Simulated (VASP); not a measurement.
# What goes wrong when BaAs2Pd2 is relaxed with a bad input, part 2 of 2

Some relaxations of BaAs2Pd2 get a fault in the input on purpose. Which of them show, and how? The starting structure is a computed structure from the Materials Project. The first relaxation on each setting starts from this cell expanded by 3 % in volume.

VASP 6.6.1.

Results so far: reference 21.17 Å³ an atom; a loose energy criterion for the relaxation 21.85 Å³ an atom.

### Step 5. Relaxation with too few ionic steps

Level of this step: PBEsol; plane waves and PAW (Ba_sv, Pd, As) (VASP).

A slip made on purpose: too few ionic steps. Against step 2 the input has NSW = 2 (also changed: NELM).

File INCAR:

```
SYSTEM = BaAs2Pd2
PREC = Accurate
ENCUT = 450
EDIFF = 1E-06
NELM = 60
ISMEAR = 1
SIGMA = 0.15
LREAL = .FALSE.
ALGO = Normal
GGA = PS
NBANDS = 26
LASPH = .TRUE.
LORBIT = 11
LWAVE = .FALSE.
LCHARG = .FALSE.
KPAR = 8
IBRION = 2
NSW = 2
ISIF = 3
EDIFFG = -0.006
```

File POSCAR:

```
BaAs2Pd2
1.0
    4.4194734010      0.0000000000      0.0000000000
    0.0000000000      4.4194734010      0.0000000000
    0.0000000000      0.0000000000      5.8427616056
Ba Pd As
1 2 2
Direct
    0.0000000000      0.0000000000      0.0000000000
    0.0000000000      0.5000000000      0.5000000000
    0.5000000000      0.0000000000      0.5000000000
    0.5000000000      0.5000000000      0.2752931600
    0.5000000000      0.5000000000      0.7247068400
```

File KPOINTS:

```
Automatic mesh
0
Gamma
8 8 6
0 0 0
```

PAW data sets: Ba_sv, Pd and As (PBE family, release 64).

Run with:

```console
mpirun -np 8 vasp_std
```

Log:

```text
[... set-up lines as in an earlier step ...]
 entering main loop
       N       E                     dE             d eps       ncg     rms          rms(c)
[... 14 cycles as in an earlier step ...]
   1 F= -.28003553E+02 E0= -.28005667E+02  d E =-.280036E+02
[...]
N       E                     dE             d eps       ncg     rms          rms(c)
[... 10 cycles as in an earlier step ...]
   2 F= -.28029830E+02 E0= -.28030944E+02  d E =-.262774E-01
 trial-energy change:   -0.026277  1 .order   -0.019862   -0.191331    0.151607
 step:   0.5852(harm=  0.5579)  dis= 0.00012  next Energy=   -28.060818 (dE=-0.573E-01)
```

The job ended after 19 s (8 MPI ranks of Intel Xeon 6975P-C (Granite Rapids), shared host; peak memory 2.6 GiB).

OUTCAR, selected parts (step 5):

```text
  Total        1.9666693      1.9666693      2.2425163      0.0000000     -0.0000000      0.0000000
  in kB       29.7651327     29.7651327     33.9400202      0.0000000     -0.0000000      0.0000000
  external PRESSURE =      31.1567618 kB  Pullay stress =       0.0000000 kB

 POSITION                                       TOTAL-FORCE (eV/Angst)
 -----------------------------------------------------------------------------------
      0.00000      0.00000      0.00000        -0.000000     -0.000000      0.000000
      0.00000      2.15201      2.85729        -0.000000     -0.000000      0.000000
      2.15201      0.00000      2.85729        -0.000000     -0.000000      0.000000
      2.15201      2.15201      1.57299         0.000000     -0.000000     -0.856311
      2.15201      2.15201      4.14158        -0.000000      0.000000      0.856311
 -----------------------------------------------------------------------------------
    total drift:                                0.000000      0.000000     -0.000000

  FREE ENERGIE OF THE ION-ELECTRON SYSTEM (eV)
  ---------------------------------------------------
  free  energy   TOTEN  =       -28.0298300673 eV

  energy  without entropy=      -28.0331712946  energy(sigma->0) =      -28.03094381

[... 1 part as in an earlier step ...]

[... 2 further parts left out ...]
[key lines of the parts left out:]
E-fermi :   5.9564
```

The relaxation used up its 2 ionic steps (NSW) before forces and stress met EDIFFG.

### Step 6. Relaxation with a functional's name that the tag doesn't take

A slip made on purpose: a functional's name that the tag doesn't take. Against step 2 the input has GGA = PBESOL (also changed: NELM).

INCAR, as its differences from that of step 5:

```diff
@@ -9,3 +9,3 @@
 ALGO = Normal
-GGA = PS
+GGA = PBESOL
 NBANDS = 26
@@ -17,3 +17,3 @@
 IBRION = 2
-NSW = 2
+NSW = 50
 ISIF = 3
```

POSCAR is that of step 5.

KPOINTS is that of step 5.

Run with:

```console
mpirun -np 8 vasp_std
```

Log:

```text
[banner, memory and clock lines left out]
running    8 mpi-ranks, on    1 nodes
[...]
|                                                                             |
|           W    W    AA    RRRRR   N    N  II  N    N   GGGG   !!!           |
|           W    W   A  A   R    R  NN   N  II  NN   N  G    G  !!!           |
|           W    W  A    A  R    R  N N  N  II  N N  N  G       !!!           |
|           W WW W  AAAAAA  RRRRR   N  N N  II  N  N N  G  GGG   !            |
|           WW  WW  A    A  R   R   N   NN  II  N   NN  G    G                |
|           W    W  A    A  R    R  N    N  II  N    N   GGGG   !!!           |
|                                                                             |
|     For optimal performance we recommend to set                             |
|       NCORE = 2 up to number-of-cores-per-socket                            |
|     NCORE specifies how many cores store one orbital (NPAR=cpu/NCORE).      |
|     This setting can greatly improve the performance of VASP for DFT.       |
[...]
|     calculations (for HF NCORE is supported but not extensively tested      |
|     yet).                                                                   |
|                                                                             |

|                                                                             |
|     EEEEEEE  RRRRRR   RRRRRR   OOOOOOO  RRRRRR      ###     ###     ###     |
|     E        R     R  R     R  O     O  R     R     ###     ###     ###     |
|     E        R     R  R     R  O     O  R     R     ###     ###     ###     |
|     EEEEE    RRRRRR   RRRRRR   O     O  RRRRRR       #       #       #      |
|     E        R   R    R   R    O     O  R   R                               |
|     E        R    R   R    R   O     O  R    R      ###     ###     ###     |
|     EEEEEEE  R     R  R     R  OOOOOOO  R     R     ###     ###     ###     |
|                                                                             |
|     Error: One of the selected functionals does not exist.                  |
|                                                                             |
|       ---->  I REFUSE TO CONTINUE WITH THIS SICK JOB ... BYE!!! <----       |
|                                                                             |

1
1
1
1
1
1
1
1
```

Run time: 6.8 s. Hardware: 8 MPI ranks.

VASP stopped with this message: “Error: One of the selected functionals does not exist”.

### Step 7. Comparison

| run | ended | volume (Å³/atom) | change (%) | pressure left (GPa) | core minutes |
| --- | --- | --- | --- | --- | --- |
| reference | converged | 21.165 | - | 0.01 | 9.97 |
| a loose energy criterion for the relaxation | converged | 21.847 | 3.22 | 0.02 | 3.07 |
| only the volume free (ISIF = 7) | not converged | - | - | - | 19.3 |
| too few ionic steps | not converged | - | - | - | 2.56 |
| a functional's name that the tag doesn't take | stopped by VASP | - | - | - | 0.907 |

Core minutes are wall time times ranks, summed over the relaxations behind a row (those for a bulk modulus apart), on shared hosts.

### Step 8. Summary of results

```
volume of the reference                                                   : 21.17 Å³/atom
volume against the reference, a loose energy criterion for the relaxation : +3.22 %
run with only the volume free (ISIF = 7)                                  : not converged
run with too few ionic steps                                              : not converged
run with a functional's name that the tag doesn't take                    : stopped by VASP
```

What this shows: VASP stopped by itself in the run with a functional's name that the tag doesn't take. The runs with only the volume free (ISIF = 7) and too few ionic steps didn't converge. Finished, but with signs in the output that stand out against the reference: a loose energy criterion for the relaxation, with the volume changed by +3.2 %, a by +0.2 % and c by +2.7 % (signs: a stress of up to 0.4 GPa and forces of up to 0.47 eV/Å). The reference was restarted once and the runs with a slip weren't, so their cells may not have settled fully. Further runs on this material are not shown.

[Lines on the potential files, build, host, timing and source positions are cut from VASP's logs without a mark.]

[Logs are printed without paths, hosts, clocks, repeated set-up lines and the standing remarks that a program may print on its own settings, such as how far it seeks lower states.]

[Hosts, paths, dates, database ids (printed as entryN), source tags and the programs' standing remarks are cut or masked in the printed files.]
